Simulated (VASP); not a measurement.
Wanted: the native input for a VASP 6.6.1 run.

```yaml
Task: single point
Functional: r2SCAN
Potentials_or_basis: VASP PAW PBE potentials, release 64 (Co, Pd)
Cutoff: 520 eV
k_mesh: 4 × 4 × 4
Occupations: fermi-dirac, width 0.15 eV
Spin: collinear spin, ferromagnetic start
Starting_moments: "[3.2, 0.0, 0.0, 0.0] μB"
Dipole_correction: no
Further_INCAR_settings: ALGO = Normal; EDIFF = 1e-06; NBANDS = 32
```

CoPd3:

```
Co Pd
1.0
     3.85038    0.00000    0.00000
     0.00000    3.85038    0.00000
     0.00000    0.00000    3.85038
Co Pd
1 3
Direct
  0.00000 0.00000 0.00000
  0.00000 0.50000 0.50000
  0.50000 0.00000 0.50000
  0.50000 0.50000 0.00000
```

One way to write it, as run:

POSCAR

```
CoPd3
1.0
    3.8503750000      0.0000000000      0.0000000000
    0.0000000000      3.8503750000      0.0000000000
    0.0000000000      0.0000000000      3.8503750000
Co Pd
1 3
Direct
    0.0000000000      0.0000000000      0.0000000000
    0.0000000000      0.5000000000      0.5000000000
    0.5000000000      0.0000000000      0.5000000000
    0.5000000000      0.5000000000      0.0000000000
```

INCAR.step1

```
  PREC = Accurate
  ENCUT = 520
  ISMEAR = -1
  SIGMA = 0.15
  LREAL = False
  LASPH = True
  NELM = 150
  ISPIN = 2
  MAGMOM = 3.2 0 0 0
  LMAXMIX = 4
  NBANDS = 32
  GGA = PE
  ALGO = Normal
  EDIFF = 1E-4
  LWAVE = True
  LCHARG = False
```

INCAR.step2

```
  PREC = Accurate
  ENCUT = 520
  EDIFF = 1E-6
  ISMEAR = -1
  SIGMA = 0.15
  LREAL = False
  LASPH = True
  NELM = 150
  ALGO = Normal
  ISIF = 2
  LWAVE = False
  LCHARG = False
  ISPIN = 2
  MAGMOM = 3.2 0 0 0
  LORBIT = 11
  LMAXMIX = 4
  METAGGA = R2SCAN
  LMIXTAU = True
  NBANDS = 32
  ISTART = 1
```

KPOINTS

```
regular mesh
0
Gamma
  4 4 4
```

Potentials or basis: VASP PAW PBE potentials, release 64 (Co, Pd).

Run with:

```bash
$ cat potpaw_PBE.64/Co/POTCAR potpaw_PBE.64/Pd/POTCAR > POTCAR
$ cp INCAR.step1 INCAR
$ mpirun -np 1 vasp_std > vasp.out
$ cp INCAR.step2 INCAR
$ mpirun -np 1 vasp_std > vasp.out
```

It gave:

```
Pressure                                              : 0.7 GPa
Net moment                                            : 3.23 μB per cell
Site moments                                          : Co +2.32; Pd +0.31 μB
Valence electrons inside the program's atomic spheres : Co 7.87; Pd 9.55
```

Caveat: the k points lie up to 0.41 Å⁻¹ apart; the PAW data sets were made with another functional, which shifts forces and pressure a little.

Wall time 2.7 min on 1 thread of AMD EPYC 9R45 96-Core Processor (Zen 5), on a shared host, peak memory 0.18 GiB.
